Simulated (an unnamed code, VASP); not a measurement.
# ZnS: VASP beside the unnamed code

Aim: how closely do two programs agree when they are given the same cell, functional and k mesh? The cell is taken from a series of runs on this material, whose earlier steps may have relaxed, scaled, displaced or heated it; both programs get it as it stands.

Method: plane waves, with VASP 6.6.1 beside it; LDA, in the unnamed code.

## Step 1: Set-up

Symmetry: F-43m, No. 216, cubic system. Conventional cell: a = 5.323 Å, b = 5.323 Å, c = 5.323 Å, α = 90.00°, β = 90.00°, γ = 90.00°. Nearest to Zn lie 4 S at 2.30 Å. S has 4 Zn at 2.30 Å nearest. Farther neighbours and most contacts between anions are not listed.

Structure file:

```xyz
2
Lattice="0.0000 2.6615 2.6615 2.6615 0.0000 2.6615 2.6615 2.6615 0.0000" Properties=species:S:1:pos:R:3 pbc="T T T"
Zn    1.3308    1.3308    1.3308
S     0.0000    0.0000    0.0000
```

## Step 2: VASP: single point, LDA, pair 1

A single point takes one fixed geometry, so differences don't come from the geometry; what else differs is listed under the comparison.

Lines of VASP's logs that name or quote its potential files are left out.

INCAR

```
SYSTEM = ZnS
PREC = Accurate
ENCUT = 500
EDIFF = 1E-06
NELM = 120
ISMEAR = 0
SIGMA = 0.01
LREAL = .FALSE.
ALGO = Normal
GGA = PW92
NBANDS = 15
LORBIT = 11
LWAVE = .FALSE.
LCHARG = .FALSE.
ISIF = 2
LASPH = .TRUE.
GGA_COMPAT = .FALSE.
EFERMI = MIDGAP
```

POSCAR

```
ZnS
1.0
    0.0000000000      2.6615337723      2.6615337723
    2.6615337723      0.0000000000      2.6615337723
    2.6615337723      2.6615337723      0.0000000000
Zn S
1 1
Direct
    0.2500000000      0.2500000000      0.2500000000
    0.0000000000      0.0000000000      0.0000000000
```

KPOINTS

```
Automatic mesh
0
Gamma
12 12 12
0 0 0
```

The projector-augmented-wave data sets are Zn and S (LDA family, release 64).

On the command line:

```
$ mpirun -np 1 vasp_std
```

Numbers of over 12 decimals in the logs are rounded to 6 here.

What it wrote:

```text
[banner, memory and clock lines left out]
running    1 mpi-ranks, on    1 nodes
 distrk:  each k-point on    1 cores,    1 groups
 distr:  one band on    1 cores,    1 groups

 POSCAR found type information on POSCAR ZnS
 POSCAR found :  2 types and       2 ions
|                                                                             |
|               ----> ADVICE to this user running VASP <----                  |
|                                                                             |
|     You enforced a specific xc type in the INCAR file but a different       |
|     [... a line on the potential file left out ...]
|     I HOPE YOU KNOW WHAT YOU ARE DOING!                                     |
|                                                                             |

 LDA part: xc-table for (Slater(with rela. corr.)+PW92), standard interpolation
 POSCAR, INCAR and KPOINTS ok, starting setup
 FFT: planning ... GRIDC
 FFT: planning ... GRID_SOFT
 FFT: planning ... GRID
 WAVECAR not read
 entering main loop
       N       E                     dE             d eps       ncg     rms          rms(c)
DAV:   1     0.797827914452E+02    0.79783E+02   -0.84858E+03  2160   0.139E+03
DAV:   2    -0.350945035675E+01   -0.83292E+02   -0.78152E+02  2433   0.265E+02
DAV:   3    -0.858630953571E+01   -0.50769E+01   -0.50506E+01  2608   0.626E+01
DAV:   4    -0.863950957405E+01   -0.53200E-01   -0.53182E-01  2671   0.677E+00
DAV:   5    -0.864009395493E+01   -0.58438E-03   -0.58436E-03  2692   0.677E-01    0.743E+00
DAV:   6    -0.823970414300E+01    0.40039E+00   -0.79827E-01  3248   0.334E+01    0.571E+00
DAV:   7    -0.821094451452E+01    0.28760E-01   -0.24732E-01  2608   0.525E+00    0.273E+00
DAV:   8    -0.820492036290E+01    0.60242E-02   -0.54350E-03  3194   0.123E+00    0.629E-01
DAV:   9    -0.820438111447E+01    0.53925E-03   -0.11572E-03  2426   0.263E-01    0.812E-02
DAV:  10    -0.820439681590E+01   -0.15701E-04   -0.79093E-05  2769   0.798E-02    0.174E-02
DAV:  11    -0.820439395137E+01    0.28645E-05   -0.84834E-06  3338   0.612E-02    0.373E-03
DAV:  12    -0.820439406173E+01   -0.11037E-06   -0.10412E-06  1522   0.965E-03
   1 F= -.82043941E+01 E0= -.82043941E+01  d E =0.000000E+00
```

From OUTCAR (step 2):

```text
ion  position               nearest neighbor table
   1  0.250  0.250  0.250-   2 2.30   2 2.30   2 2.30   2 2.30
   2  0.000  0.000  0.000-   1 2.30   1 2.30   1 2.30   1 2.30

  LATTYP: Found a face centered cubic cell.
 ALAT       =     5.3230675446

 Subroutine GETGRP returns: Found 24 space group operations
 (whereof 24 operations were pure point group operations)

The static configuration has the point symmetry T_d .

 Found     72 irreducible k-points:

   k-points           NKPTS =     72   k-points in BZ     NKDIM =     72   number of bands    NBANDS=     15

   dimension x,y,z NGX =    28 NGY =   28 NGZ =   28
   dimension x,y,z NGXF=    56 NGYF=   56 NGZF=   56

   ENCUT  =  500.0 eV  36.75 Ry    6.06 a.u.   6.86  6.86  6.86*2*pi/ulx,y,z

   NELECT =      18.0000    total number of electrons

 k-points in reciprocal lattice and weights: Automatic mesh
   0.00000000  0.00000000  0.00000000       0.001
   0.08333333  0.00000000  0.00000000       0.005
   0.16666667  0.00000000  0.00000000       0.005
   0.25000000  0.00000000  0.00000000       0.005
   0.33333333  0.00000000  0.00000000       0.005
   0.41666667  0.00000000  0.00000000       0.005
   0.50000000  0.00000000  0.00000000       0.002
   0.08333333  0.08333333  0.00000000       0.003
   0.16666667  0.08333333  0.00000000       0.014
[...]
-0.33333333  0.50000000  0.16666667       0.007
  -0.25000000  0.50000000  0.25000000       0.003

 average (electrostatic) potential at core
       1 -37.1609       2 -88.8733

 E-fermi :   3.4132

 k-point     1 :       0.0000    0.0000    0.0000
  band No.  band energies     occupation
    ...
      5      -3.7910      2.00000
      6      -3.7910      2.00000
      7       2.3663      2.00000
      8       2.3663      2.00000
      9       2.3663      2.00000
     10       4.4601      0.00000
     11       8.5915      0.00000
     12       8.5915      0.00000
     13       8.5915      0.00000
     14      14.1758      0.00000
    ...

 k-point     2 :       0.0833    0.0000    0.0000
  band No.  band energies     occupation
    ...
      5      -3.7922      2.00000
      6      -3.7922      2.00000
      7       1.7356      2.00000
      8       2.2902      2.00000
      9       2.2902      2.00000
     10       4.9472      0.00000
     11       8.5223      0.00000
     12       8.7222      0.00000
     13       8.7222      0.00000
     14      13.7988      0.00000
    ...

 k-point     3 :       0.1667    0.0000    0.0000
  band No.  band energies     occupation
    ...
      5      -3.7934      2.00000
      6      -3.7934      2.00000
      7       0.5723      2.00000
      8       2.0951      2.00000
      9       2.0951      2.00000
     10       5.5796      0.00000
     11       8.6151      0.00000
     12       9.0204      0.00000
     13       9.0204      0.00000
     14      13.3075      0.00000
    ...

  Total       -0.2556110     -0.2556110     -0.2556110      0.0000000      0.0000000      0.0000000
  in kB      -10.8608606    -10.8608606    -10.8608606      0.0000000      0.0000000      0.0000000
  external PRESSURE =     -10.8608606 kB  Pullay stress =       0.0000000 kB

  energy-cutoff  :      500.00
  volume of cell :       37.71
      direct lattice vectors                 reciprocal lattice vectors
     0.000000000  2.661533772  2.661533772    -0.187861603  0.187861603  0.187861603
     2.661533772  0.000000000  2.661533772     0.187861603 -0.187861603  0.187861603
     2.661533772  2.661533772  0.000000000     0.187861603  0.187861603 -0.187861603

 POSITION                                       TOTAL-FORCE (eV/Angst)
 -----------------------------------------------------------------------------------
      1.33077      1.33077      1.33077        -0.000000     -0.000000      0.000000
      0.00000      0.00000      0.00000         0.000000      0.000000     -0.000000
 -----------------------------------------------------------------------------------
    total drift:                               -0.000001     -0.000001     -0.000001

  FREE ENERGIE OF THE ION-ELECTRON SYSTEM (eV)
  ---------------------------------------------------
  free  energy   TOTEN  =        -8.2043940617 eV

  energy  without entropy=       -8.2043940617  energy(sigma->0) =       -8.20439406

 total charge
# of ion       s       p       d       tot
------------------------------------------
    1        0.546   0.527   9.803  10.876
    2        1.313   2.436   0.000   3.749
--------------------------------------------------
tot          1.859   2.963   9.803  14.626

[... 3 further parts left out ...]
```

The gap is read on the k-mesh alone, so it is an upper bound where the band edges lie off the mesh.

## Step 3: unnamed code: single point, LDA, pair 1

The unnamed code runs on its PAW soft_1 files.

The same cell, functional (in two slightly different forms) and mesh now go to the unnamed code, which takes its cutoff from its data sets.

input.yaml

```yaml
crystal:
  lattice:
    - [0.0, 2.6615337723, 2.6615337723]
    - [2.6615337723, 0.0, 2.6615337723]
    - [2.6615337723, 2.6615337723, 0.0]
  atoms:
    - { symbol: Zn, position: [0.25, 0.25, 0.25] }
    - { symbol: S, position: [0.0, 0.0, 0.0] }
kpoints:
  mp_grid: { grid: [12, 12, 12] }
hamiltonian:
  xc: lda
  pseudopotentials: { kind: paw, paw: { folder: soft_1 }, xc_functional: pbe }
scf:
  occupations: { method: fixed }
  lower_state_search: "off"
output:
  forces: true
  stress: true
  eigenvalues: true
```

On the command line:

```
$ dft run input.yaml --threads 8 --pin off --max-ram 16384MiB --backend cpu --events-out ev --progress --plain --runs-dir out
```

What it wrote:

```text
Engine: dft, aarch64-unknown-linux-gnu
Pseudopotentials: kind: paw
Pseudopotential: Zn, paw, valence charge 12, recommended cutoff 420 eV (normal), soft_1/Zn.paw
Pseudopotential: S, paw, valence charge 6, recommended cutoff 420 eV (normal), soft_1/S.paw
Functional definition: SPW92
  exchange = slater_x
  correlation = pw_c
Crystal: 2 atoms, lattice volume = 37.707 Å³
Basis set: ecut = 420 eV, 725 PW (Γ)
Bands: 13, of which v1, the nominal top of the filled ones, is band 9 counted from 1 (8 counted from 0)
Symmetry: 24 space group operations
Space group: F-43m (ITA 216), of the structure as read, at distance tolerance 3.4e-5 Å
k-points: 72 of 1728 (time reversal used)
Non-local potential: Zn, projectors of the file, l = 0: 2, l = 1: 2, l = 2: 3, l = 3: 1
Non-local potential: S, projectors of the file, l = 0: 2, l = 1: 2, l = 2: 1
PAW form: soft (Blöchl's): semilocal exchange-correlation on the pseudo side does not see the compensation charge
PAW frozen core: Zn, regenerated for the run's functional, and the local potential with it (the file was generated under x = pbe(κ = 0.804, μ = 0.219515), c = pbe(β = 0.066725))
PAW frozen core: S, regenerated for the run's functional, and the local potential with it (the file was generated under x = pbe(κ = 0.804, μ = 0.219515), c = pbe(β = 0.066725))
PAW one-centre angular grid: Zn, 590 points (default); XC on 64 Gauss nodes
PAW one-centre angular grid: S, 110 points (default); XC on 64 Gauss nodes
Initial density: superposition of atomic densities (chi_scale 0.1, normalization cell, long waves kept (reshape's long-wave potential 0.00 eV rms))
Initial wavefunctions: pseudopotential atomic-orbital guess
Functional: x = slater, c = lda
SCF iter   1: F=—  HF=-4117.543437 eV  |F-HF|=—  |Δ(HF+E_count)|=         —  Δρ=3.82e-2  dr2=3.37e-1  ethr=3.10e-3  ⟨swp⟩=5.2  Hψ=5618  notcnv=0  defer=132
preconditioner: auto → none  [insulator: Δε(μ)=2.306 eV  Ē_g=12.718 eV  n_scr=14 (ndim 8)  ℏωp=25.7 eV  f_vac=0.000  ε∞_Penn≈5.1]
SCF iter   2: F=—  HF=-4117.456808 eV  |F-HF|=—  |Δ(HF+E_count)|=   8.66e-2  Δρ=1.45e-2  dr2=4.12e-2  ethr=1.87e-3  ⟨swp⟩=2.1  Hψ=2204  notcnv=0  defer=134
SCF iter   3: F=—  HF=-4117.445235 eV  |F-HF|=—  |Δ(HF+E_count)|=   1.16e-2  Δρ=9.69e-3  dr2=1.73e-2  ethr=2.29e-4  ⟨swp⟩=2.0  Hψ=1663  notcnv=0  defer=137
SCF iter   4: F=—  HF=-4117.440582 eV  |F-HF|=—  |Δ(HF+E_count)|=   4.65e-3  Δρ=2.27e-3  dr2=1.29e-3  ethr=9.62e-5  ⟨swp⟩=2.0  Hψ=2239  notcnv=0  defer=137
SCF iter   5: F=—  HF=-4117.440420 eV  |F-HF|=—  |Δ(HF+E_count)|=   1.62e-4  Δρ=6.19e-4  dr2=8.16e-5  ethr=7.18e-6  ⟨swp⟩=2.1  Hψ=1587  notcnv=0  defer=139
SCF iter   6: F=—  HF=-4117.440435 eV  |F-HF|=—  |Δ(HF+E_count)|=   1.44e-5  Δρ=1.18e-4  dr2=2.30e-6  ethr=4.53e-7  ⟨swp⟩=2.4  Hψ=1576  notcnv=0  defer=2
SCF iter   7: F=-4117.440434 eV  HF=-4117.440434 eV  |F-HF|=8.04e-8  |Δ(HF+E_count)|=   3.39e-7  Δρ=1.66e-5  dr2=5.00e-8  ethr=5.56e-10  ⟨swp⟩=6.6  Hψ=6902  notcnv=0
SCF 1 converged in 7 iterations: F = -4117.440434 eV  dr2 = 5.00e-8
  greatest PAW one-centre occupation: 0.983 electrons in one spin orbital (limit 2), on the Zn atom at site 0 (counted from 0), in its partial waves of l = 2
SCF converged after 7 iterations
Free energy (F): -4117.440434 eV
Harris-Foulkes:  -4117.440434 eV  (|F-HF|=8.04e-8)
Internal energy: -4117.440434 eV  (E = F + TS)
E sigma→0 (E₀):  -4117.440434 eV
Fermi energy:    6.092864 eV
--- Per-component energies (eV) ---
  E_band       = 5.835412
  E_kinetic    = 255.325106
  E_local      = -2242.803175  (includes V_loc(G=0)·N_el)
  E_nonlocal   = 857.508554
  E_hartree    = 851.807903
  E_xc         = -166.603324
  E_vxc        = -135.418874  (∫ρ·V_xc dr)
  E_paw        = -2401.949797  (= ΣΔE_a)
  E_vpaw       = -432.381822  (= ΣTr[D̂ρ^β])
  E_aug_tail   = -0.000244  (compensation charges beyond the density's cutoff)
  E_ewald      = -1272.435799
  E_core_change = 1.710341  (= ΣΔE_core)
  E_smearing   = -0.000000  (= −TS)
  E_closure    = -0.000000  (closes the sum)
  Σ components = -4117.440434   (vs F -4117.440434, Δ=0.00e0)
--- Forces (eV/Å), atoms counted from 1 ---
  atom   1  Zn    -0.00000000     0.00000000     0.00000000
  atom   2  S      0.00000000    -0.00000000     0.00000000
  max |Σ_I F_I| component: 5.55e-17 eV/Å
--- Stress (GPa, compression-positive) ---
       -1.250787      -0.000000      -0.000000
       -0.000000      -1.250787       0.000000
       -0.000000       0.000000      -1.250787
  P = ⅓ Tr σ = -1.2508 GPa (-12.508 kbar)
--- Band table (eV; the first three rows and the last of 72) ---
  k-point 0: bands = [... 5 lower, -0.0473, 6.0929, 6.0929, 6.0929, 8.1456, 12.2762, 12.2762, 12.2762]
  k-point 1: bands = [... 5 lower, -0.0485, 5.4590, 6.0167, 6.0167, 8.6360, 12.2072, 12.4059, 12.4059]
  k-point 2: bands = [... 5 lower, -0.0498, 4.2953, 5.8212, 5.8212, 9.2700, 12.2996, 12.7023, 12.7023]
  k-point 71: bands = [... 5 lower, 0.4107, 1.1897, 3.0616, 3.1416, 11.6019, 12.1774, 13.8454, 14.0622]
```

Elapsed: 0.82 s, on 8 threads of Arm Neoverse V1, shared host; peak memory 0.36 GiB.

The run ends at a pressure of -1.25 GPa.

## Step 4: Comparison

Known differences besides the potentials themselves: fixed occupations in the unnamed code, narrow Gaussian smearing in VASP; the cutoff is 420 eV in the unnamed code and 500 eV in VASP; VASP's log shows a relativistic correction to its local exchange, the unnamed code's none. Total energies have different zeros and are not compared.

Compared:

| quantity | unnamed code | VASP | difference |
| --- | --- | --- | --- |
| pressure (GPa) | -1.25 | -1.09 | -0.16 |
| gap on the k mesh (eV) | 2.053 | 2.094 | -0.041 |

A gap on the mesh is an upper bound, since the band edges may lie between its points.

## Step 5: VASP: single point, LDA, pair 2

With cell and atoms fixed, the geometry can't cause a difference; cores, projectors, grids and the points listed under the comparison can. The cell compared in this pair holds 36.59 Å³, against 37.71 Å³ for the pair before.

INCAR is that of step 2.

POSCAR

```
ZnS
1.0
    0.0000000000      2.6350490922      2.6350490922
    2.6350490922      0.0000000000      2.6350490922
    2.6350490922      2.6350490922      0.0000000000
Zn S
1 1
Direct
    0.2500000000      0.2500000000      0.2500000000
    0.0000000000      0.0000000000      0.0000000000
```

KPOINTS is that of step 2.

On the command line:

```
$ mpirun -np 1 vasp_std
```

What it wrote:

```text
[banner, memory and clock lines left out]
running    1 mpi-ranks, on    1 nodes
[...]
[... a notice as in an earlier step ...]

 LDA part: xc-table for (Slater(with rela. corr.)+PW92), standard interpolation
 POSCAR, INCAR and KPOINTS ok, starting setup
[...]
entering main loop
       N       E                     dE             d eps       ncg     rms          rms(c)
DAV:   1     0.794297258265E+02    0.79430E+02   -0.85180E+03  2160   0.143E+03
DAV:   2    -0.367990903632E+01   -0.83110E+02   -0.77740E+02  2419   0.265E+02
DAV:   3    -0.859670325386E+01   -0.49168E+01   -0.48944E+01  2685   0.617E+01
DAV:   4    -0.864568276086E+01   -0.48980E-01   -0.48965E-01  2643   0.644E+00
[...]
DAV:  10    -0.820264914982E+01   -0.14553E-04   -0.91044E-05  2727   0.907E-02    0.313E-02
DAV:  11    -0.820264650668E+01    0.26431E-05   -0.11166E-05  3366   0.739E-02    0.662E-03
DAV:  12    -0.820264658455E+01   -0.77870E-07   -0.11202E-06  1598   0.155E-02
   1 F= -.82026466E+01 E0= -.82026466E+01  d E =0.000000E+00
```

Hardware: 1 MPI rank of AMD EPYC 7R43 (Zen 3), shared host.

Parts of OUTCAR (step 5):

```text
  Total        0.3476100      0.3476100      0.3476100      0.0000000     -0.0000000      0.0000000
  in kB       15.2197198     15.2197198     15.2197198      0.0000000     -0.0000000      0.0000000
  external PRESSURE =      15.2197198 kB  Pullay stress =       0.0000000 kB

 POSITION                                       TOTAL-FORCE (eV/Angst)
 -----------------------------------------------------------------------------------
      1.31752      1.31752      1.31752        -0.000000     -0.000000     -0.000000
      0.00000      0.00000      0.00000         0.000000      0.000000      0.000000
 -----------------------------------------------------------------------------------
    total drift:                               -0.000001     -0.000001     -0.000001

  FREE ENERGIE OF THE ION-ELECTRON SYSTEM (eV)
  ---------------------------------------------------
  free  energy   TOTEN  =        -8.2026465845 eV

  energy  without entropy=       -8.2026465845  energy(sigma->0) =       -8.20264658

[... 1 part as in an earlier step ...]

[... 2 further parts left out ...]
[key lines of the parts left out:]
E-fermi :   3.7863
```

The run ends at a pressure of 1.52 GPa.

(Part 1 of 2 ends here.)

[Lines on the potential files, build, host, timing and source positions are cut from VASP's logs without a mark.]

[Logs are printed without paths, hosts, clocks, repeated set-up lines and the standing remarks that a program may print on its own settings, such as how far it seeks lower states.]

[Hosts, paths, dates, database ids (printed as entryN), source tags and the programs' standing remarks are cut or masked in the printed files.]

[VASP runs that did not converge can be left out without a line of their own.]
